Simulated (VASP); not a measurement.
# Zr₂CN: response to an epitaxial strain

Zr₂CN, R-3m (no. 166), 12 atoms in the cell. AM05, relaxations at fixed in-plane lattice; PAW potentials Zr_sv, N, C (PBE set).

## Input

INCAR.step1:
```
ALGO = Normal
EDIFF = 1E-7
EDIFFG = -0.01
ENCUT = 550
GGA = AM
IBRION = 2
ISIF = 3
ISMEAR = 1
KPAR = 8
LASPH = T
LCHARG = F
LREAL = F
LWAVE = F
NELM = 100
NSW = 40
POTIM = 0.5
PREC = Accurate
SIGMA = 0.1
```

INCAR.step2, as INCAR.step1 but for:
```
+ LATTICE_CONSTRAINTS = .FALSE. .FALSE. .TRUE.
```

KPOINTS:
```
k-points
0
Gamma
  10 10 2
```

POSCAR.step1:
```
Zr2CN
1.0
    3.2899656000      0.0000000000      0.0000000000
   -1.6449828000      2.8491937800      0.0000000000
    0.0000000000      0.0000000000     16.1178548700
Zr N C
6 3 3
Direct
    0.0000000000      0.0000000000      0.2509327400
    0.6666666700      0.3333333300      0.0824005900
    0.6666666700      0.3333333300      0.5842660700
    0.3333333300      0.6666666700      0.4157339300
    0.3333333300      0.6666666700      0.9175994100
    0.0000000000      0.0000000000      0.7490672600
    0.3333333300      0.6666666700      0.1666666700
    0.0000000000      0.0000000000      0.5000000000
    0.6666666700      0.3333333300      0.8333333300
    0.0000000000      0.0000000000      0.0000000000
    0.6666666700      0.3333333300      0.3333333300
    0.3333333300      0.6666666700      0.6666666700
```

POSCAR.step2:
```
Zr2CN
1.0
    3.2630508725      0.0000000000      0.0000000000
   -1.6315254363      2.8258849424      0.0000000000
    0.0000000000      0.0000000000     15.9556832114
Zr N C
6 3 3
Direct
    0.0000000000      0.0000000000      0.2505117146
    0.6666666700      0.3333333300      0.0828216154
    0.6666666700      0.3333333300      0.5838450446
    0.3333333300      0.6666666700      0.4161549554
    0.3333333300      0.6666666700      0.9171783846
    0.0000000000      0.0000000000      0.7494882854
    0.3333333300      0.6666666700      0.1666666700
    0.0000000000      0.0000000000      0.5000000000
    0.6666666700      0.3333333300      0.8333333300
    0.0000000000      0.0000000000      0.0000000000
    0.6666666700      0.3333333300      0.3333333300
    0.3333333300      0.6666666700      0.6666666700
```

POSCAR.step3:
```
Zr2CN
1.0
    3.1977898551      0.0000000000      0.0000000000
   -1.5988949275      2.7693672436      0.0000000000
    0.0000000000      0.0000000000     15.9556832114
Zr N C
6 3 3
Direct
    0.0000000000      0.0000000000      0.2505117146
    0.6666666700      0.3333333300      0.0828216154
    0.6666666700      0.3333333300      0.5838450446
    0.3333333300      0.6666666700      0.4161549554
    0.3333333300      0.6666666700      0.9171783846
    0.0000000000      0.0000000000      0.7494882854
    0.3333333300      0.6666666700      0.1666666700
    0.0000000000      0.0000000000      0.5000000000
    0.6666666700      0.3333333300      0.8333333300
    0.0000000000      0.0000000000      0.0000000000
    0.6666666700      0.3333333300      0.3333333300
    0.3333333300      0.6666666700      0.6666666700
```

POSCAR.step4:
```
Zr2CN
1.0
    3.2304203638      0.0000000000      0.0000000000
   -1.6152101819      2.7976260930      0.0000000000
    0.0000000000      0.0000000000     15.9556832114
Zr N C
6 3 3
Direct
    0.0000000000      0.0000000000      0.2505117146
    0.6666666700      0.3333333300      0.0828216154
    0.6666666700      0.3333333300      0.5838450446
    0.3333333300      0.6666666700      0.4161549554
    0.3333333300      0.6666666700      0.9171783846
    0.0000000000      0.0000000000      0.7494882854
    0.3333333300      0.6666666700      0.1666666700
    0.0000000000      0.0000000000      0.5000000000
    0.6666666700      0.3333333300      0.8333333300
    0.0000000000      0.0000000000      0.0000000000
    0.6666666700      0.3333333300      0.3333333300
    0.3333333300      0.6666666700      0.6666666700
```

POSCAR.step5:
```
Zr2CN
1.0
    3.2956813812      0.0000000000      0.0000000000
   -1.6478406906      2.8541437919      0.0000000000
    0.0000000000      0.0000000000     15.9556832114
Zr N C
6 3 3
Direct
    0.0000000000      0.0000000000      0.2505117146
    0.6666666700      0.3333333300      0.0828216154
    0.6666666700      0.3333333300      0.5838450446
    0.3333333300      0.6666666700      0.4161549554
    0.3333333300      0.6666666700      0.9171783846
    0.0000000000      0.0000000000      0.7494882854
    0.3333333300      0.6666666700      0.1666666700
    0.0000000000      0.0000000000      0.5000000000
    0.6666666700      0.3333333300      0.8333333300
    0.0000000000      0.0000000000      0.0000000000
    0.6666666700      0.3333333300      0.3333333300
    0.3333333300      0.6666666700      0.6666666700
```

POSCAR.step6:
```
Zr2CN
1.0
    3.3283118900      0.0000000000      0.0000000000
   -1.6641559450      2.8824026413      0.0000000000
    0.0000000000      0.0000000000     15.9556832114
Zr N C
6 3 3
Direct
    0.0000000000      0.0000000000      0.2505117146
    0.6666666700      0.3333333300      0.0828216154
    0.6666666700      0.3333333300      0.5838450446
    0.3333333300      0.6666666700      0.4161549554
    0.3333333300      0.6666666700      0.9171783846
    0.0000000000      0.0000000000      0.7494882854
    0.3333333300      0.6666666700      0.1666666700
    0.0000000000      0.0000000000      0.5000000000
    0.6666666700      0.3333333300      0.8333333300
    0.0000000000      0.0000000000      0.0000000000
    0.6666666700      0.3333333300      0.3333333300
    0.3333333300      0.6666666700      0.6666666700
```

Commands (each step's output is kept before the next begins):
```
cat potpaw_PBE.64/Zr_sv/POTCAR potpaw_PBE.64/N/POTCAR potpaw_PBE.64/C/POTCAR > POTCAR
cp INCAR.step1 INCAR
cp POSCAR.step1 POSCAR
mpirun -np 8 vasp_std > vasp.out
# POSCAR: the relaxed cell with a and b scaled by 1
cp INCAR.step2 INCAR
cp POSCAR.step2 POSCAR
mpirun -np 8 vasp_std > vasp.out
# POSCAR: the relaxed cell with a and b scaled by 0.98
cp POSCAR.step3 POSCAR
mpirun -np 8 vasp_std > vasp.out
# POSCAR: the relaxed cell with a and b scaled by 0.99
cp POSCAR.step4 POSCAR
mpirun -np 8 vasp_std > vasp.out
# POSCAR: the relaxed cell with a and b scaled by 1.01
cp POSCAR.step5 POSCAR
mpirun -np 8 vasp_std > vasp.out
# POSCAR: the relaxed cell with a and b scaled by 1.02
cp POSCAR.step6 POSCAR
mpirun -np 8 vasp_std > vasp.out
```

## Result

- d ln c / d ln a, c relaxed at each in-plane lattice: -0.64
- Biaxial modulus (GPa): 519

Cells held at set in-plane strains, c relaxed:

| In-plane strain (%) | c (Å) | In-plane stress (GPa, compression positive) | Energy (meV/atom) |
|---|---|---|---|
| -2.0 | 16.1677 | 10.85 | 16.8 |
| -1.0 | 16.0608 | 5.24 | 4.3 |
| 0.0 | 15.9557 | -0.06 | 0.0 |
| 1.0 | 15.8549 | -5.13 | 3.7 |
| 2.0 | 15.7604 | -9.92 | 15.0 |

Limits: a metal's c can move with the k mesh, which wasn't varied here.

VASP 6.6.1 took 1752 s on 8 cores (Intel Xeon Platinum 8259CL @ 2.50GHz (Skylake/Cascade Lake)), a shared host.
